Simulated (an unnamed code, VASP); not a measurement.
# Cross-check of AlP between VASP and the unnamed code

One calculation is typed for both programs; each brings its own data sets and cutoff. How far apart do they land?

Program: the unnamed code. Level of theory: plane waves, with VASP 6.6.1 beside it; band structure at PBE. Results are calculated unless marked as measured.

The database entry behind the starting cell differs from later determinations by our own check (0.1 to 0.3 % short, probably kX units), so it need not match the best structure at ambient conditions.

**1. The structure**

The structure is cubic, space group F-43m (No. 216). The conventional cell has a = 5.451 Å, b = 5.451 Å, c = 5.451 Å, α = 90.00°, β = 90.00°, γ = 90.00°. P has 4 Al at 2.36 Å nearest. Al has 4 P at 2.36 Å nearest. Farther neighbours are not listed.

**2. The unnamed code: band structure, PBE**

The unnamed code runs on its default PAW (the set named soft_2) files.

The same path points are solved in both programs, so levels can be compared one by one.

input.yaml reads:

```yaml
crystal:
  lattice:
    - [0.0, 2.7255, 2.7255]
    - [2.7255, 0.0, 2.7255]
    - [2.7255, 2.7255, 0.0]
  atoms:
    - { symbol: P, position: [0.75, 0.75, 0.75] }
    - { symbol: Al, position: [0.0, 0.0, 0.0] }
hamiltonian:
  xc: pbe
  pseudopotentials: { kind: paw }
kpoints:
  mp_grid: { grid: [4, 4, 4] }
  band_path:
    path:
      - [0.0, 0.0, 0.0]
      - [0.18182, 0.0, 0.18182]
      - [0.36364, 0.0, 0.36364]
      - [0.5, 0.0, 0.5]
      - [0.5, 0.09091, 0.59091]
      - [0.5, 0.18182, 0.68182]
      - [0.5, 0.25, 0.75]
      - [0.45455, 0.29545, 0.75]
      - [0.40909, 0.34091, 0.75]
      - [0.375, 0.375, 0.75]
      - [0.20455, 0.20455, 0.40909]
      - [0.06818, 0.06818, 0.13636]
      - [0.04545, 0.04545, 0.04545]
      - [0.22727, 0.22727, 0.22727]
      - [0.40909, 0.40909, 0.40909]
      - [0.51136, 0.47727, 0.51136]
      - [0.55682, 0.38636, 0.55682]
      - [0.60227, 0.29545, 0.60227]
      - [0.61364, 0.25, 0.63636]
      - [0.56818, 0.25, 0.68182]
      - [0.51136, 0.25, 0.73864]
      - [0.5, 0.29545, 0.70455]
      - [0.5, 0.38636, 0.61364]
      - [0.5, 0.47727, 0.52273]
      - [0.47727, 0.47727, 0.54545]
      - [0.43182, 0.43182, 0.63636]
      - [0.38636, 0.38636, 0.72727]
      - [0.60227, 0.20455, 0.60227]
      - [0.55682, 0.11364, 0.55682]
      - [0.5, 0.0, 0.5]
    npoints: 1
scf:
  occupations: { method: gaussian, width: 0.01 }
  n_extra_bands: 7
output:
  forces: true
  stress: true
  eigenvalues: true
```

Started as:

```sh
$ dft run input.yaml --threads 2 --pin off --max-ram 4608MiB --backend cpu --events-out ev --progress --plain --runs-dir out
```

Numbers of over 12 decimals in the logs are rounded to 6 here.

The log of the run:

```text
scf.n_extra_bands = 7 over 4 filled bands (N_el = 8.0): the run solves 11 bands
Engine: dft, aarch64-unknown-linux-gnu
Pseudopotentials: kind: paw
Pseudopotential: P, paw, valence charge 5, recommended cutoff 420 eV (normal), P.paw
Pseudopotential: Al, paw, valence charge 3, recommended cutoff 420 eV (normal), Al.paw
Functional definition: PBE
  parameter kappa = 0.804
  parameter beta = 0.066725
  exchange = pbe_x(kappa = kappa, mu = beta*pi^2/3)
  correlation = pbe_c(beta = beta)
Crystal: 2 atoms, lattice volume = 40.492 Å³
Basis set: ecut = 420 eV, 749 PW (Γ), exchange–correlation on 54×54×54 points (8 copies of the dense FFT grid, shifted against one another)
Bands: 11, of which v1, the nominal top of the filled ones, is band 4 counted from 1 (3 counted from 0)
Symmetry: 24 space group operations
Space group: F-43m (ITA 216), of the structure as read, at distance tolerance 3.4e-5 Å
k-points: 8 of 64 (time reversal used)
Non-local potential: P, projectors of the file, l = 0: 2, l = 1: 2, l = 2: 2
Non-local potential: Al, projectors of the file, l = 0: 2, l = 1: 2, l = 2: 1
PAW form: soft (Blöchl's): semilocal exchange-correlation on the pseudo side does not see the compensation charge
PAW one-centre angular grid: P, 110 points (default); XC on 64 Gauss nodes
PAW one-centre angular grid: Al, 110 points (default); XC on 64 Gauss nodes
Initial density: superposition of atomic densities (neutral atoms: chi_scale 0, normalization atom), corrected by the library's trained network
Initial wavefunctions: pseudopotential atomic-orbital guess
Functional: x = pbe(κ = 0.804, μ = 0.219515), c = pbe(β = 0.066725)
SCF iter   1: F=—  HF=-1294.336675 eV  |F-HF|=—  |Δ(HF+E_count)|=         —  Δρ=7.64e-4  dr2=2.80e-4  ethr=1.77e-3  ⟨swp⟩=6.5  Hψ=761  notcnv=0
preconditioner: auto → none  [insulator: Δε(μ)=1.557 eV  Ē_g=12.369 eV  σ=0.010 eV  W_gap=1.00  n_scr=8 (ndim 8)  ℏωp=16.5 eV  f_vac=0.000  D(μ)=0.00/eV (n_scr^D=0)  ε∞_Penn≈2.8]
SCF iter   2: F=—  HF=-1294.336741 eV  |F-HF|=—  |Δ(HF+E_count)|=   6.61e-5  Δρ=4.22e-4  dr2=5.60e-5  ethr=3.50e-6  ⟨swp⟩=3.0  Hψ=231  notcnv=0  defer=19
SCF iter   3: F=—  HF=-1294.336758 eV  |F-HF|=—  |Δ(HF+E_count)|=   1.76e-5  Δρ=1.71e-4  dr2=6.43e-6  ethr=6.99e-7  ⟨swp⟩=2.1  Hψ=96  notcnv=0  defer=19
SCF iter   4: F=—  HF=-1294.336766 eV  |F-HF|=—  |Δ(HF+E_count)|=   7.87e-6  Δρ=3.38e-5  dr2=6.02e-7  ethr=8.04e-8  ⟨swp⟩=2.0  Hψ=97  notcnv=0  defer=19
iter 5 did not close the SCF: its close was put off for the readings that it lacked (scf_convergence_deferred on its scf_iter line)
SCF iter   5: F=-1294.336766 eV  HF=-1294.336766 eV  |F-HF|=8.14e-9  |Δ(HF+E_count)|=   1.50e-7  Δρ=4.76e-6  dr2=5.41e-9  ethr=7.52e-9  ⟨swp⟩=2.9  Hψ=104  notcnv=0  defer=19
SCF iter   6: F=-1294.336766 eV  HF=-1294.336766 eV  |F-HF|=1.91e-10  |Δ(HF+E_count)|=   8.84e-9  Δρ=5.13e-7  dr2=5.98e-11  ethr=6.77e-11  ⟨swp⟩=6.5  Hψ=476  notcnv=0
SCF 1 converged in 6 iterations: F = -1294.336766 eV  dr2 = 5.98e-11
  greatest PAW one-centre occupation: 0.777 electrons in one spin orbital (limit 2), on the P atom at site 0 (counted from 0), in its partial waves of l = 0
NSCF: frozen V_eff on 30 k-points
SCF converged after 6 iterations
Free energy (F): -1294.336766 eV
Harris-Foulkes:  -1294.336766 eV  (|F-HF|=1.91e-10)
Internal energy: -1294.336766 eV  (E = F + TS)
E sigma→0 (E₀):  -1294.336766 eV
Fermi energy:    5.904908 eV
--- Per-component energies (eV) ---
  E_band       = 5.474896
  E_kinetic    = 94.519181
  E_local      = -82.284783  (includes V_loc(G=0)·N_el)
  E_nonlocal   = 44.663724
  E_hartree    = 25.168629
  E_xc         = -101.780545
  E_vxc        = -90.369806  (∫ρ·V_xc dr)
  E_paw        = -1036.949059  (= ΣΔE_a)
  E_vpaw       = -11.390645  (= ΣTr[D̂ρ^β])
  E_aug_tail   = 0.000001  (compensation charges beyond the density's cutoff)
  E_ewald      = -237.673915
  E_smearing   = -0.000000  (= −TS)
  E_closure    = 0.000000  (closes the sum)
  Σ components = -1294.336766   (vs F -1294.336766, Δ=0.00e0)
--- Forces (eV/Å), atoms counted from 1 ---
  atom   1  P      0.00000000    -0.00000000     0.00000000
  atom   2  Al    -0.00000000     0.00000000    -0.00000000
  max |Σ_I F_I| component: 1.85e-17 eV/Å
--- Stress (GPa, compression-positive) ---
        3.155276      -0.000000      -0.000000
       -0.000000       3.155276       0.000000
       -0.000000       0.000000       3.155276
  P = ⅓ Tr σ = 3.1553 GPa (31.553 kbar)
--- Band table (eV; the first three rows and the last of 8) ---
  k-point 0: bands = [-6.4021, 5.1312, 5.1312, 5.1312, 8.4755, 9.6767, 9.6767, 9.6767, ... 3 higher]
  k-point 1: bands = [-5.7393, 1.9427, 4.6856, 4.6856, 8.4659, 10.2634, 10.2634, 12.0938, ... 3 higher]
  k-point 2: bands = [-4.7053, -0.4309, 4.3633, 4.3633, 7.9513, 9.9233, 9.9233, 13.4031, ... 3 higher]
  k-point 7: bands = [-3.9830, 0.1871, 1.9340, 2.2932, 9.4373, 11.0814, 11.2537, 11.5045, ... 3 higher]
```

It took 0.96 s on 2 threads of Arm Neoverse V2, shared host; peak memory 0.26 GiB.

Reading the cycles: dr2 is the Hartree energy of the density residual (eV), the measure of convergence; HF is the Harris–Foulkes estimate of the energy, which meets the free energy F at convergence.

**3. VASP: band structure, PBE**

The same cell, functional, mesh and smearing now go to VASP, with its own data sets and cutoff.

Lines of VASP's logs that name or quote its potential files are left out.

INCAR reads:

```
SYSTEM = AlP
PREC = Accurate
ENCUT = 390
EDIFF = 1E-08
NELM = 100
ISMEAR = 0
SIGMA = 0.01
LREAL = .FALSE.
ALGO = Normal
GGA = PE
NBANDS = 10
LORBIT = 11
LWAVE = .TRUE.
LCHARG = .FALSE.
KPAR = 8
```

POSCAR reads:

```
AlP
1.0
    0.0000000000      2.7255000000      2.7255000000
    2.7255000000      0.0000000000      2.7255000000
    2.7255000000      2.7255000000      0.0000000000
P Al
1 1
Direct
    0.7500000000      0.7500000000      0.7500000000
    0.0000000000      0.0000000000      0.0000000000
```

KPOINTS reads:

```
Automatic mesh
0
Gamma
4 4 4
0 0 0
```

KPOINTS_OPT reads:

```
Line mode
12
Line-mode
Reciprocal
  0.00000000   0.00000000   0.00000000 GAMMA
  0.50000000   0.00000000   0.50000000 X

  0.50000000   0.00000000   0.50000000 X
  0.50000000   0.25000000   0.75000000 W

  0.50000000   0.25000000   0.75000000 W
  0.37500000   0.37500000   0.75000000 K

  0.37500000   0.37500000   0.75000000 K
  0.00000000   0.00000000   0.00000000 GAMMA

  0.00000000   0.00000000   0.00000000 GAMMA
  0.50000000   0.50000000   0.50000000 L

  0.50000000   0.50000000   0.50000000 L
  0.62500000   0.25000000   0.62500000 U

  0.62500000   0.25000000   0.62500000 U
  0.50000000   0.25000000   0.75000000 W

  0.50000000   0.25000000   0.75000000 W
  0.50000000   0.50000000   0.50000000 L

  0.50000000   0.50000000   0.50000000 L
  0.37500000   0.37500000   0.75000000 K

  0.62500000   0.25000000   0.62500000 U
  0.50000000   0.00000000   0.50000000 X
```

Potentials, in the order of the species: P_GW and Al_GW (PBE family, release 64).

Started as:

```sh
$ mpirun -np 8 vasp_std
```

The log of the run:

```text
[banner, memory and clock lines left out]
running    8 mpi-ranks, on    1 nodes
 distrk:  each k-point on    1 cores,    8 groups
 distr:  one band on    1 cores,    1 groups

 POSCAR found type information on POSCAR P Al
 POSCAR found :  2 types and       2 ions
|                                                                             |
|           W    W    AA    RRRRR   N    N  II  N    N   GGGG   !!!           |
|           W    W   A  A   R    R  NN   N  II  NN   N  G    G  !!!           |
|           W    W  A    A  R    R  N N  N  II  N N  N  G       !!!           |
|           W WW W  AAAAAA  RRRRR   N  N N  II  N  N N  G  GGG   !            |
|           WW  WW  A    A  R   R   N   NN  II  N   NN  G    G                |
|           W    W  A    A  R    R  N    N  II  N    N   GGGG   !!!           |
|                                                                             |
|     For optimal performance we recommend to set                             |
|       NCORE = 2 up to number-of-cores-per-socket                            |
|     NCORE specifies how many cores store one orbital (NPAR=cpu/NCORE).      |
|     This setting can greatly improve the performance of VASP for DFT.       |
|     The default, NCORE=1 might be grossly inefficient on modern             |
|     multi-core architectures or massively parallel machines. Do your        |
|     Unfortunately you need to use the default for GW and RPA                |
|     calculations (for HF NCORE is supported but not extensively tested      |
|     yet).                                                                   |
|                                                                             |

 LDA part: xc-table for (Slater+PW92), standard interpolation
 POSCAR, INCAR and KPOINTS ok, starting setup
 FFT: planning ... GRIDC
 FFT: planning ... GRID_SOFT
 FFT: planning ... GRID
 WAVECAR not read
 entering main loop
       N       E                     dE             d eps       ncg     rms          rms(c)
DAV:   1     0.147341585700E+02    0.14734E+02   -0.36176E+03   160   0.579E+02
DAV:   2    -0.972401158329E+01   -0.24458E+02   -0.23176E+02   266   0.120E+02
DAV:   3    -0.106412176111E+02   -0.91721E+00   -0.91440E+00   196   0.185E+01
DAV:   4    -0.106574000980E+02   -0.16182E-01   -0.16181E-01   242   0.373E+00
DAV:   5    -0.106575736965E+02   -0.17360E-03   -0.17360E-03   216   0.272E-01    0.326E+00
DAV:   6    -0.103238972609E+02    0.33368E+00   -0.68092E-01   194   0.337E+00    0.171E+00
DAV:   7    -0.102745954419E+02    0.49302E-01   -0.24363E-01   226   0.224E+00    0.613E-01
DAV:   8    -0.102750625997E+02   -0.46716E-03   -0.16216E-02   196   0.739E-01    0.690E-02
DAV:   9    -0.102752530818E+02   -0.19048E-03   -0.10297E-03   208   0.213E-01    0.324E-02
DAV:  10    -0.102753553166E+02   -0.10223E-03   -0.13937E-04   208   0.714E-02    0.804E-03
DAV:  11    -0.102753625299E+02   -0.72133E-05   -0.39914E-05   190   0.332E-02    0.547E-03
DAV:  12    -0.102753625022E+02    0.27675E-07   -0.63305E-06   206   0.129E-02    0.342E-04
DAV:  13    -0.102753624762E+02    0.26064E-07   -0.27502E-07   236   0.372E-03    0.238E-04
DAV:  14    -0.102753624197E+02    0.56472E-07   -0.12852E-08   214   0.703E-04    0.802E-05
DAV:  15    -0.102753624074E+02    0.12265E-07   -0.10143E-09   114   0.196E-04    0.267E-05
DAV:  16    -0.102753624089E+02   -0.14706E-08   -0.33196E-10   122   0.122E-04
   1 F= -.10275362E+02 E0= -.10275362E+02  d E =-.120673E-61
 Start KPOINTS_OPT (optional k-point list driver)
k-point batch [1-8\120]
       N       E                     dE             ncg
DAV:   1     0.236658048510E+03   -0.35600E+03      160
DAV:   2     0.321623370433E+02   -0.20450E+03      262
DAV:   3     0.246218812799E+02   -0.75405E+01      208
DAV:   4     0.245125161625E+02   -0.10937E+00      244
DAV:   5     0.245119158213E+02   -0.60034E-03      190
DAV:   6     0.245119002662E+02   -0.15555E-04      234
DAV:   7     0.245118999702E+02   -0.29599E-06      190
DAV:   8     0.245118999656E+02   -0.46033E-08      166
[...]
k-point batch [113-120\120]
       N       E                     dE             ncg
DAV:   1     0.965217182873E+02   -0.20621E+04      160
DAV:   2    -0.459610560419E+02   -0.14248E+03      264
DAV:   3    -0.511195072561E+02   -0.51585E+01      240
DAV:   4    -0.512095642054E+02   -0.90057E-01      314
DAV:   5    -0.512096255619E+02   -0.61357E-04      232
DAV:   6    -0.512096262846E+02   -0.72262E-06      300
DAV:   7    -0.512096262857E+02   -0.11038E-08      240
 writing wavefunctions
```

OUTCAR, selected parts (step 3):

```text
ion  position               nearest neighbor table
   1  0.750  0.750  0.750-   2 2.36   2 2.36   2 2.36   2 2.36
   2  0.000  0.000  0.000-   1 2.36   1 2.36   1 2.36   1 2.36

  LATTYP: Found a face centered cubic cell.
 ALAT       =     5.4510000000

 Subroutine GETGRP returns: Found 24 space group operations
 (whereof 24 operations were pure point group operations)

The static configuration has the point symmetry T_d .

 Found      8 irreducible k-points:

   k-points           NKPTS =      8   k-points in BZ     NKDIM =      8   number of bands    NBANDS=     10

   dimension x,y,z NGX =    28 NGY =   28 NGZ =   28
   dimension x,y,z NGXF=    56 NGYF=   56 NGZF=   56

   ENCUT  =  390.0 eV  28.66 Ry    5.35 a.u.   6.21  6.21  6.21*2*pi/ulx,y,z

   NELECT =       8.0000    total number of electrons

 k-points in reciprocal lattice and weights: Automatic mesh
   0.00000000  0.00000000  0.00000000       0.016
   0.25000000  0.00000000  0.00000000       0.125
   0.50000000  0.00000000  0.00000000       0.062
   0.25000000  0.25000000  0.00000000       0.094
   0.50000000  0.25000000  0.00000000       0.375
  -0.25000000  0.25000000  0.00000000       0.188
   0.50000000  0.50000000  0.00000000       0.047
  -0.25000000  0.50000000  0.25000000       0.094

 average (electrostatic) potential at core
       1 -74.3018       2 -53.0411

 E-fermi :   4.0605

 k-point     1 :       0.0000    0.0000    0.0000
  band No.  band energies     occupation
      1      -7.5960      2.00000
      2       3.9446      2.00000
      3       3.9446      2.00000
      4       3.9446      2.00000
      5       7.2824      0.00000
      6       8.4873      0.00000
      7       8.4873      0.00000
      8       8.4873      0.00000
      9      12.7430      0.00000
    ...

 k-point     2 :       0.2500    0.0000    0.0000
  band No.  band energies     occupation
      1      -6.9329      2.00000
      2       0.7525      2.00000
      3       3.4976      2.00000
      4       3.4976      2.00000
      5       7.2756      0.00000
      6       9.0773      0.00000
      7       9.0773      0.00000
      8      10.9048      0.00000
      9      12.2412      0.00000
    ...

 k-point     3 :       0.5000    0.0000    0.0000
  band No.  band energies     occupation
      1      -5.8983      2.00000
      2      -1.6228      2.00000
      3       3.1745      2.00000
      4       3.1745      2.00000
      5       6.7616      0.00000
      6       8.7397      0.00000
      7       8.7397      0.00000
      8      12.2214      0.00000
      9      15.4247      0.00000
    ...

  Total        0.7640089      0.7640089      0.7640089     -0.0000000     -0.0000000      0.0000000
  in kB       30.2301607     30.2301607     30.2301607     -0.0000000     -0.0000000      0.0000000
  external PRESSURE =      30.2301607 kB  Pullay stress =       0.0000000 kB

  energy-cutoff  :      390.00
  volume of cell :       40.49
      direct lattice vectors                 reciprocal lattice vectors
     0.000000000  2.725500000  2.725500000    -0.183452578  0.183452578  0.183452578
     2.725500000  0.000000000  2.725500000     0.183452578 -0.183452578  0.183452578
     2.725500000  2.725500000  0.000000000     0.183452578  0.183452578 -0.183452578

 POSITION                                       TOTAL-FORCE (eV/Angst)
 -----------------------------------------------------------------------------------
      4.08825      4.08825      4.08825         0.000000      0.000000      0.000000
      0.00000      0.00000      0.00000        -0.000000     -0.000000     -0.000000
 -----------------------------------------------------------------------------------
    total drift:                                0.000000      0.000000      0.000000

  FREE ENERGIE OF THE ION-ELECTRON SYSTEM (eV)
  ---------------------------------------------------
  free  energy   TOTEN  =       -10.2753624089 eV

  energy  without entropy=      -10.2753624089  energy(sigma->0) =      -10.27536241

 total charge
# of ion       s       p       d       tot
------------------------------------------
    1        1.099   1.826   0.034   2.959
    2        0.462   0.487   0.086   1.035
--------------------------------------------------
tot          1.562   2.313   0.120   3.994

[... 3 further parts left out ...]
```

The run ends at a pressure of 3.02 GPa.

**4. Differences**

Known differences besides the potentials themselves: the cutoff is 420 eV in the unnamed code and 390 eV in VASP; VASP leaves aspherical gradient terms in its spheres out (LASPH is not set), the unnamed code keeps them. Total energies have different zeros and are not compared.

The two programs side by side:

```csv
quantity,unnamed code,VASP,difference
gap over the path points (eV),1.547,1.548,0.000
```

Levels at points of the path, from each program's valence-band top (eV; 3 filled, then empty):

```csv
k (reciprocal lattice),unnamed code,VASP
0.000 0.000 0.000,0.00 0.00 0.00 3.34 4.55 4.55,0.00 0.00 0.00 3.34 4.54 4.54
0.182 0.000 0.182,-1.92 -0.85 -0.85 3.44 4.70 6.06,-1.92 -0.86 -0.86 3.44 4.70 6.06
0.364 0.000 0.364,-4.40 -1.86 -1.86 2.00 2.92 8.97,-4.41 -1.87 -1.87 2.00 2.92 8.98
0.500 0.000 0.500,-5.34 -2.12 -2.12 1.55 2.45 11.09,-5.34 -2.12 -2.12 1.55 2.45 11.10
0.500 0.091 0.591,-5.25 -2.45 -2.37 2.16 3.08 9.49,-5.25 -2.45 -2.37 2.16 3.08 9.50
0.500 0.182 0.682,-5.03 -3.01 -2.74 3.55 4.59 7.31,-5.04 -3.02 -2.74 3.55 4.59 7.32
0.500 0.250 0.750,-4.94 -3.20 -2.84 4.31 5.95 6.12,-4.95 -3.20 -2.84 4.31 5.95 6.13
0.455 0.295 0.750,-4.98 -3.30 -2.51 3.70 5.31 6.90,-4.98 -3.30 -2.51 3.70 5.31 6.90
0.409 0.341 0.750,-5.03 -3.42 -1.94 2.71 5.14 7.87,-5.04 -3.42 -1.94 2.71 5.14 7.87
0.375 0.375 0.750,-5.05 -3.45 -1.75 2.41 5.11 8.46,-5.06 -3.45 -1.75 2.41 5.11 8.46
```

Among the levels compared at these points, filled levels agree within 5 meV and empty ones within 9 meV. Not compared: the pressure (VASP's GW data sets at this cutoff don't carry it).

**5. Outcome**

```
difference in gap over the path points (band structure, PBE) : -5.0e-4 eV
```

**Reading.** The difference in gap over the path points is -5.0e-4 eV (band structure, PBE), within the 0.08 eV picked in this series as the mark of a large difference. How closely two codes agree says nothing of how well the functional describes the real material.

[Lines on the potential files, build, host, timing and source positions are cut from VASP's logs without a mark.]

[Logs are printed without paths, hosts, clocks, repeated set-up lines and the standing remarks that a program may print on its own settings, such as how far it seeks lower states.]

[Hosts, paths, dates, database ids (printed as entryN), source tags and the programs' standing remarks are cut or masked in the printed files.]
